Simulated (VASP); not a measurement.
# LuCd (Pm-3m) in VASP: a series of runs

The runs below take LuCd through single point, with LDA.

Program: VASP 6.6.1. These are calculated values, not measurements. Logs are shortened: lines on timing, memory, paths and dates and some standing lists are left out, and cuts for length are marked.

### 1 The cell of the first run

Symmetry: Pm-3m, No. 221, cubic system. The conventional cell has a = 3.458 Å, b = 3.458 Å, c = 3.458 Å, α = 90.00°, β = 90.00°, γ = 90.00°. Within 3.9 Å of Lu (site symmetry m-3m) lie 8 Cd at 2.99 Å and 6 Lu at 3.46 Å. Cd (site symmetry m-3m) has 8 Lu at 2.99 Å and 6 Cd at 3.46 Å within 3.9 Å.

### 2 Single point, LDA

Contents of INCAR:

```
SYSTEM = LuCd
PREC = Accurate
ENCUT = 520
EDIFF = 1E-6
ISMEAR = -1
SIGMA = 0.05
LREAL = .False.
LASPH = .True.
NELM = 100
ALGO = Normal
ISIF = 2
LWAVE = .False.
LCHARG = .False.
GGA = CA
NBANDS = 26
```

Contents of KPOINTS:

```
Automatic mesh
0
Gamma
  8 8 8
  0 0 0
```

Contents of POSCAR:

```
LuCd
1.0
    3.4581215749      0.0000000000      0.0000000000
    0.0000000000      3.4581215749      0.0000000000
    0.0000000000      0.0000000000      3.4581215749
Lu Cd
1 1
Direct
    0.5000000000      0.5000000000      0.5000000000
    0.0000000000      0.0000000000      0.0000000000
```

Potentials or basis: VASP PAW PBE potentials, release 64 (Lu, Cd).

Started as:

```
cat potpaw_PBE.64/Lu/POTCAR potpaw_PBE.64/Cd/POTCAR > POTCAR
mpirun -np 1 vasp_std > vasp.out
```

OUTCAR:

```text
SYSTEM = LuCd
   PREC = Accurate
   ENCUT = 520
   EDIFF = 1E-6
   ISMEAR = -1
   LREAL = .False.
   LASPH = .True.
   NELM = 100
   ISIF = 2
   GGA = CA

 ion  position               nearest neighbor table
   1  0.500  0.500  0.500-   2 2.99   2 2.99   2 2.99   2 2.99   2 2.99   2 2.99   2 2.99   2 2.99

   2  0.000  0.000  0.000-   1 2.99   1 2.99   1 2.99   1 2.99   1 2.99   1 2.99   1 2.99   1 2.99

  LATTYP: Found a simple cubic cell.
 ALAT       =     3.4581215749

  Lattice vectors:

 A1 = (   3.4581215749,   0.0000000000,   0.0000000000)
 A2 = (   0.0000000000,   3.4581215749,   0.0000000000)
 A3 = (   0.0000000000,   0.0000000000,   3.4581215749)

Analysis of symmetry for initial positions (statically):
=====================================================================
 Subroutine PRICEL returns:
 Original cell was already a primitive cell.

 Routine SETGRP: Setting up the symmetry group for a
 simple cubic supercell.

 Subroutine GETGRP returns: Found 48 space group operations
 (whereof 48 operations were pure point group operations)
 out of a pool of 48 trial point group operations.

The static configuration has the point symmetry O_h .

Analysis of symmetry for dynamics (positions and initial velocities):
=====================================================================
 Subroutine PRICEL returns:
 Original cell was already a primitive cell.

 Routine SETGRP: Setting up the symmetry group for a
 simple cubic supercell.

 Subroutine GETGRP returns: Found 48 space group operations
 (whereof 48 operations were pure point group operations)
 out of a pool of 48 trial point group operations.

The dynamic configuration has the point symmetry O_h .

 Subroutine INISYM returns: Found 48 space group operations
 (whereof 48 operations are pure point group operations),
 and found     1 'primitive' translations

----------------------------------------------------------------------------------------

                                     Primitive cell

  volume of cell :      41.3543

  direct lattice vectors                    reciprocal lattice vectors
     3.458121575  0.000000000  0.000000000     0.289174333  0.000000000  0.000000000
     0.000000000  3.458121575  0.000000000     0.000000000  0.289174333  0.000000000
     0.000000000  0.000000000  3.458121575     0.000000000  0.000000000  0.289174333

  length of vectors
     3.458121575  3.458121575  3.458121575     0.289174333  0.289174333  0.289174333

  position of ions in fractional coordinates (direct lattice)
     0.500000000  0.500000000  0.500000000
     0.000000000  0.000000000  0.000000000

  ion indices of the primitive-cell ions
   primitive index   ion index
                 1           1
                 2           2

----------------------------------------------------------------------------------------

 KPOINTS: Automatic mesh

Automatic generation of k-mesh.
 Grid dimensions read from file:
 generate k-points for:    8    8    8

 Generating k-lattice:

  Cartesian coordinates                     Fractional coordinates (reciprocal lattice)
     0.036146792  0.000000000  0.000000000     0.125000000  0.000000000  0.000000000
     0.000000000  0.036146792  0.000000000     0.000000000  0.125000000  0.000000000
     0.000000000  0.000000000  0.036146792     0.000000000  0.000000000  0.125000000

  Length of vectors
     0.036146792  0.036146792  0.036146792

  Shift w.r.t. Gamma in fractional coordinates (k-lattice)
     0.000000000  0.000000000  0.000000000

 Subroutine IBZKPT returns following result:
 ===========================================

 Found     35 irreducible k-points:

 Following reciprocal coordinates:
            Coordinates               Weight
  0.000000  0.000000  0.000000      1.000000
  0.125000  0.000000  0.000000      6.000000
  0.250000  0.000000  0.000000      6.000000
  0.375000  0.000000  0.000000      6.000000
  0.500000  0.000000  0.000000      3.000000
  0.125000  0.125000  0.000000     12.000000
[... 16 lines left out ...]
  0.375000  0.375000  0.125000     24.000000
  0.500000  0.375000  0.125000     24.000000
 [... further k-points ...]
   k-points           NKPTS =     35   k-points in BZ     NKDIM =     35   number of bands    NBANDS=     26
   number of dos      NEDOS =    301   number of ions     NIONS =      2
   total plane-waves  NPLWV =  21952
   dimension x,y,z NGX =    28 NGY =   28 NGZ =   28
   dimension x,y,z NGXF=    56 NGYF=   56 NGZF=   56
   ions per type =               1   1
   NGX,Y,Z   is equivalent  to a cutoff of  13.46, 13.46, 13.46 a.u.
   NGXF,Y,Z  is equivalent  to a cutoff of  26.92, 26.92, 26.92 a.u.
 SYSTEM =  LuCd
   PREC   = accura    normal or accurate (medium, high low for compatibility)
   ISTART =      0    job   : 0-new  1-cont  2-samecut
   ICHARG =      2    charge: 1-file 2-atom 10-const
   ISPIN  =      1    spin polarized calculation?
   LNONCOLLINEAR =      F non collinear calculations
   LSORBIT =      F    spin-orbit coupling
   LASPH  =      T    aspherical Exc in radial PAW
   ENCUT  =  520.0 eV  38.22 Ry    6.18 a.u.   6.43  6.43  6.43*2*pi/ulx,y,z
   NELM   =    100;   NELMIN=  2; NELMDL= -5     # of ELM steps
   EDIFF  = 0.1E-05   stopping-criterion for ELM
   LREAL  =      F    real-space projection
   EDIFFG = 0.1E-04   stopping-criterion for IOM
   NSW    =      0    number of steps for IOM
   IBRION =     -1    ionic relax: 0-MD 1-quasi-New 2-CG
   NFREE  =      0    steps in history (QN), initial steepest desc. (CG)
   ISIF   =      2    stress and relaxation
   ISYM   =      2    0-nonsym 1-usesym 2-fastsym
   POTIM  = 0.5000    time-step for ionic-motion
   TEBEG  =    0.0;   TEEND  =   0.0 temperature during run
   PSTRESS=    0.0 pullay stress
   NELECT =      37.0000    total number of electrons
   NUPDOWN=      -1.0000    fix difference up-down
   EMIN   =  10.00;   EMAX   =-10.00  energy-range for DOS
   EFERMI =   0.00;   METHOD = LEGACY
   ISMEAR =    -1;   SIGMA  =   0.05  broadening in eV -4-tet -1-fermi 0-gaus
   EFERMI_NEDOS =   21; number of points for ismear=-14 and -15
   IALGO  =     38    algorithm
   IMIX   =      4    mixing-type and parameters
     AMIX     =   0.40;   BMIX     =  1.00
     AMIX_MAG =   1.60;   BMIX_MAG =  1.00
  volume/ion in A,a.u.               =      20.68       139.54
  Fermi-wavevector in a.u.,A,eV,Ry     =   1.577497  2.981037 33.858045  2.488496
  Thomas-Fermi vector in A             =   2.678170
   LORBIT       =      0    0 simple, 1 ext, 2 COOP (PROOUT), +10 PAW based schemes
   GGA     = CA    functional components
   LHFCALC =     F    Hartree Fock is set to
   AEXX    =    0.0000 exact exchange contribution
   IVDW    =     0    specifies the selected vdW correction
   LEPSILON=     F    determine dielectric tensor
   LRPA    =     F    only Hartree local field effects (RPA)
 non-spin polarized calculation
  energy-cutoff  :      520.00
  volume of cell :       41.35
 maximum number of plane-waves:      1141
 NGX is ok and might be reduce to    28
   NGX = 13   NGY = 13   NGZ = 13

 number of electron      36.9999991 magnetization

 Free energy of the ion-electron system (eV)
  ---------------------------------------------------
  ext. energy  EPLUGINS =         0.00000000
  ---------------------------------------------------
  free energy    TOTEN  =        -7.28293990 eV

  energy without entropy =       -7.26510404  energy(sigma->0) =       -7.27402197

 E-fermi :   3.3968     XC(G=0): -12.2454

 val. band max:        3.2334153005   @ k =   0.2500   0.2500   0.0000
 cond. band min:       3.3968492250   @ k =   0.3750   0.2500   0.1250
 fundamental gap:      0.1634339245
 Fermi energy:         3.3967553078

 k-point     1 :       0.0000    0.0000    0.0000
  band No.  band energies     occupation
      1     -52.6690      2.00000
      2     -23.4538      2.00000
      3     -23.4538      2.00000
      4     -23.4538      2.00000
      5      -5.9275      2.00000
      6      -5.9275      2.00000
[... 18 lines left out ...]
     25       8.6913      0.00000
     26      13.6629      0.00000

 k-point     2 :       0.1250    0.0000    0.0000
  band No.  band energies     occupation
      1     -52.6674      2.00000
      2     -23.4993      2.00000
      3     -23.4507      2.00000
      4     -23.4507      2.00000
      5      -5.9095      2.00000
      6      -5.8548      2.00000
[... 18 lines left out ...]
     25      10.1936      0.00000
     26      14.5590      0.00000

 k-point     3 :       0.2500    0.0000    0.0000
  band No.  band energies     occupation
      1     -52.6636      2.00000
      2     -23.6074      2.00000
      3     -23.4431      2.00000
      4     -23.4431      2.00000
      5      -5.8656      2.00000
      6      -5.6832      2.00000
[... 18 lines left out ...]
     25      11.9836      0.00000
     26      14.1980      0.00000

 k-point     4 :       0.3750    0.0000    0.0000
  band No.  band energies     occupation
      1     -52.6598      2.00000
      2     -23.7129      2.00000
      3     -23.4356      2.00000
      4     -23.4356      2.00000
      5      -5.8211      2.00000
      6      -5.5150      2.00000
[... 18 lines left out ...]
     25      13.8565      0.00000
     26      13.8565      0.00000
[... 496 lines left out ...]
      1     -52.6516      2.00000
      2     -23.7263      2.00000
      3     -23.5678      2.00000
      4     -23.4588      2.00000
      5      -5.7833      2.00000
      6      -5.6416      2.00000
[... 18 lines left out ...]
     25      11.7045      0.00000
     26      13.6346      0.00000

 k-point    23 :       0.3750    0.3750    0.1250
  band No.  band energies     occupation
      1     -52.6495      2.00000
      2     -23.6734      2.00000
      3     -23.6674      2.00000
      4     -23.4525      2.00000
      5      -5.8543      2.00000
      6      -5.6247      2.00000
[... 18 lines left out ...]
     25      11.2459      0.00000
     26      13.9040      0.00000

 k-point    24 :       0.5000    0.3750    0.1250
  band No.  band energies     occupation
      1     -52.6479      2.00000
      2     -23.7102      2.00000
      3     -23.6642      2.00000
      4     -23.4482      2.00000
      5      -5.8982      2.00000
      6      -5.6239      2.00000
[... 18 lines left out ...]
     25      10.7395      0.00000
     26      13.9323      0.00000

 [... further k-points ...]

------------------------ aborting loop because EDIFF is reached ----------------------------------------

  FORCE on cell =-STRESS in cart. coord.  units (eV):
  Direction    XX          YY          ZZ          XY          YZ          ZX
  --------------------------------------------------------------------------------------
  -------------------------------------------------------------------------------------
  Total        2.2487542      2.2487542      2.2487542      0.0000000      0.0000000     -0.0000000
  in kB       87.1227962     87.1227962     87.1227962      0.0000000      0.0000000     -0.0000000
  external PRESSURE =      87.1227962 kB  Pullay stress =       0.0000000 kB

 VOLUME and BASIS-vectors are now :
 -----------------------------------------------------------------------------
  energy-cutoff  :      520.00
  volume of cell :       41.35
      direct lattice vectors                 reciprocal lattice vectors
     3.458121575  0.000000000  0.000000000     0.289174333  0.000000000  0.000000000
     0.000000000  3.458121575  0.000000000     0.000000000  0.289174333  0.000000000
     0.000000000  0.000000000  3.458121575     0.000000000  0.000000000  0.289174333

 POSITION                                       TOTAL-FORCE (eV/Angst)
 -----------------------------------------------------------------------------------
      1.72906      1.72906      1.72906         0.000000      0.000000      0.000000
      0.00000      0.00000      0.00000         0.000000      0.000000      0.000000
 -----------------------------------------------------------------------------------
    total drift:                                0.000000      0.000000      0.000000

  FREE ENERGIE OF THE ION-ELECTRON SYSTEM (eV)
  ---------------------------------------------------
  free  energy   TOTEN  =        -7.2829398953 eV

  energy  without entropy=       -7.2651040431  energy(sigma->0) =       -7.27402197
```

Run time: 40 s. Hardware: 1 thread of Intel Xeon 8259CL, shared host; peak memory 0.18 GiB.

Results:

- Free energy: -7.2829 eV
- Pressure: 8.7 GPa
- Band gap on the k mesh: zero (an odd number of electrons rules out a gap without spin polarisation)

Caveat: the cell stands under pressure; the PAW data sets were made with another functional, which shifts forces and pressure a little; spin-orbit coupling is left out, which moves the levels of the heavy elements.

### 3 Single point, LDA

This run uses another cell than the first one, of 21.07 Å³/atom.

Contents of INCAR:

```
SYSTEM = LuCd
PREC     = Accurate       ! precision mode
ENCUT    = 520            ! plane-wave cutoff, eV
EDIFF    = 1E-6           ! SCF threshold, eV
ISMEAR   = -1             ! smearing method
SIGMA    = 0.05           ! smearing width, eV
LREAL    = .FALSE.        ! projectors in reciprocal space
LASPH    = .TRUE.         ! aspherical terms in the spheres
NELM     = 100            ! most SCF steps
ALGO     = Normal         ! electronic algorithm
ISIF     = 2              ! what is computed and relaxed
LWAVE    = .FALSE.        ! write WAVECAR
LCHARG   = .FALSE.        ! write CHGCAR
GGA      = CA             ! functional
NBANDS   = 26             ! bands
```

Contents of KPOINTS:

```
regular mesh
0
G
  8 8 8
  0 0 0
```

Contents of POSCAR:

```
LuCd
1.0
    3.4796244135      0.0000000000      0.0000000000
    0.0000000000      3.4796244135      0.0000000000
    0.0000000000      0.0000000000      3.4796244135
Lu Cd
1 1
Direct
    0.5000000000      0.5000000000      0.5000000000
    0.0000000000      0.0000000000      0.0000000000
```

Potentials or basis: VASP PAW PBE potentials, release 64 (Lu, Cd).

Started as:

```
cat potpaw_PBE.64/Lu/POTCAR potpaw_PBE.64/Cd/POTCAR > POTCAR
mpirun -np 1 vasp_std > vasp.out
```

Wall time 45 s (1 thread of Intel Xeon 8259CL, shared host); peak memory 0.17 GiB.

The run converged. Its results:

```
Free energy            : -7.3204 eV
Pressure               : 6.6 GPa
Band gap on the k mesh : zero (an odd number of electrons rules out a gap without spin polarisation)
```

Levels at points of the mesh, in eV from the Fermi level:
```csv
k point,band 17,band 18,band 19,band 20,band 21,band 22
"(0.00, 0.00, 0.00)",-5.17,0.15,0.15,4.83,4.83,4.83
"(0.50, 0.00, 0.00)",-4.58,-4.23,0.15,1.43,1.43,4.68
"(0.50, 0.50, 0.00)",-3.92,-0.57,-0.57,0.00,3.36,3.36
"(0.50, 0.50, 0.50)",-2.21,-2.21,-2.21,0.82,5.49,5.49
```

Caveat: the cell stands under pressure; the PAW data sets were made with another functional, which shifts forces and pressure a little; spin-orbit coupling is left out, which moves the levels of the heavy elements.

### 4 Single point, LDA

This run uses another cell than the first one, of 21.49 Å³/atom.

Contents of INCAR:

```
SYSTEM = LuCd
PREC = Accurate ; ENCUT = 520
EDIFF = 1E-7 ; ISMEAR = -1
SIGMA = 0.05 ; LREAL = .False.
LASPH = .True. ; NELM = 60
ALGO = Normal ; ISIF = 2
LWAVE = .False. ; LCHARG = .True.
GGA = CA ; LELF = .True.
LVHAR = .True. ; NBANDS = 26
```

Contents of KPOINTS:

```
Automatic mesh
0
Gamma
  8 8 8
  0 0 0
```

Contents of POSCAR:

```
LuCd
1.0
    3.5026147473      0.0000000000      0.0000000000
    0.0000000000      3.5026147473      0.0000000000
    0.0000000000      0.0000000000      3.5026147473
Lu Cd
1 1
Direct
    0.5000000000      0.5000000000      0.5000000000
    0.0000000000      0.0000000000      0.0000000000
```

Started as:

```
cat potpaw_PBE.64/Lu/POTCAR potpaw_PBE.64/Cd/POTCAR > POTCAR
mpirun -np 1 vasp_std > vasp.out
```

It took 64 s on 1 thread of Intel Xeon 8259CL, shared host; peak memory 0.18 GiB.

Results (log left out):

```
Free energy            : -7.3501 eV
Pressure               : 4.6 GPa
Band gap on the k mesh : zero (an odd number of electrons rules out a gap without spin polarisation)
```

Levels at points of the mesh, in eV from the Fermi level:
```tsv
k point	band 17	band 18	band 19	band 20	band 21	band 22
(0.00, 0.00, 0.00)	-5.21	0.15	0.15	4.74	4.74	4.74
(0.50, 0.00, 0.00)	-4.53	-4.23	0.18	1.42	1.42	4.60
(0.50, 0.50, 0.00)	-3.88	-0.59	-0.59	-0.03	3.30	3.30
(0.50, 0.50, 0.50)	-2.15	-2.15	-2.15	0.74	5.35	5.35
```

Caveat: the cell stands under pressure; the PAW data sets were made with another functional, which shifts forces and pressure a little; spin-orbit coupling is left out, which moves the levels of the heavy elements.

### 5 Single point, LDA

This run uses another cell than the first one, of 21.97 Å³/atom.

Contents of INCAR:

```
PREC = Accurate ; ENCUT = 520
EDIFF = 1E-6 ; ISMEAR = -1
SIGMA = 0.05 ; LREAL = False
LASPH = True ; NELM = 100
ALGO = Normal ; ISIF = 2
LWAVE = False ; LCHARG = False
GGA = CA ; NBANDS = 26
```

Contents of KPOINTS:

```
regular mesh
0
Gamma
  8 8 8
```

Contents of POSCAR:

```
LuCd
1.0
    3.5285124165      0.0000000000      0.0000000000
    0.0000000000      3.5285124165      0.0000000000
    0.0000000000      0.0000000000      3.5285124165
Lu Cd
1 1
Direct
    0.5000000000      0.5000000000      0.5000000000
    0.0000000000      0.0000000000      0.0000000000
```

Started as:

```
cat potpaw_PBE.64/Lu/POTCAR potpaw_PBE.64/Cd/POTCAR > POTCAR
mpirun -np 1 vasp_std > vasp.out
```

It took 61 s on 1 thread of Intel Xeon 8259CL, shared host; peak memory 0.18 GiB.

It converged, with:

```
Free energy            : -7.3717 eV
Pressure               : 2.5 GPa
Band gap on the k mesh : zero (an odd number of electrons rules out a gap without spin polarisation)
```

Levels at points of the mesh, in eV from the Fermi level:
```
           k point  band 16  band 17  band 18  band 19  band 20  band 21  band 22  band 23
(0.00, 0.00, 0.00)    -5.28    -5.26     0.16     0.16     4.64     4.64     4.64     4.99
(0.50, 0.00, 0.00)    -5.24    -4.47    -4.23     0.21     1.42     1.42     4.52     5.73
(0.50, 0.50, 0.00)    -5.25    -3.84    -0.61    -0.61    -0.06     3.23     3.23     5.97
(0.50, 0.50, 0.50)    -5.25    -2.08    -2.08    -2.08     0.65     5.20     5.20     5.20
```

Caveat: the PAW data sets were made with another functional, which shifts forces and pressure a little; spin-orbit coupling is left out, which moves the levels of the heavy elements.

### 6 Overview

```csv
cell,gap on the mesh (eV),pressure (GPa)
"a = 3.458 Å, 2 atoms",none,8.7
"a = 3.480 Å, 2 atoms",none,6.6
"a = 3.503 Å, 2 atoms",none,4.6
"a = 3.529 Å, 2 atoms",none,2.5
```

Alike in all rows: task single point; level LDA; potentials or basis VASP PAW PBE potentials, release 64 (Lu, Cd); no spin polarisation; k mesh 8 × 8 × 8; cutoff (eV) 520; smearing fermi-dirac 0.05 eV.

Caveats: the PAW data sets were made with another functional, which shifts forces and pressure a little; spin-orbit coupling is left out, which moves the levels of the heavy elements; the cell stands under pressure (at least some runs).

Absolute energies hang on the potentials; compare differences alone.

The gap in the log of VASP goes by the Fermi energy; the results here count the filled bands.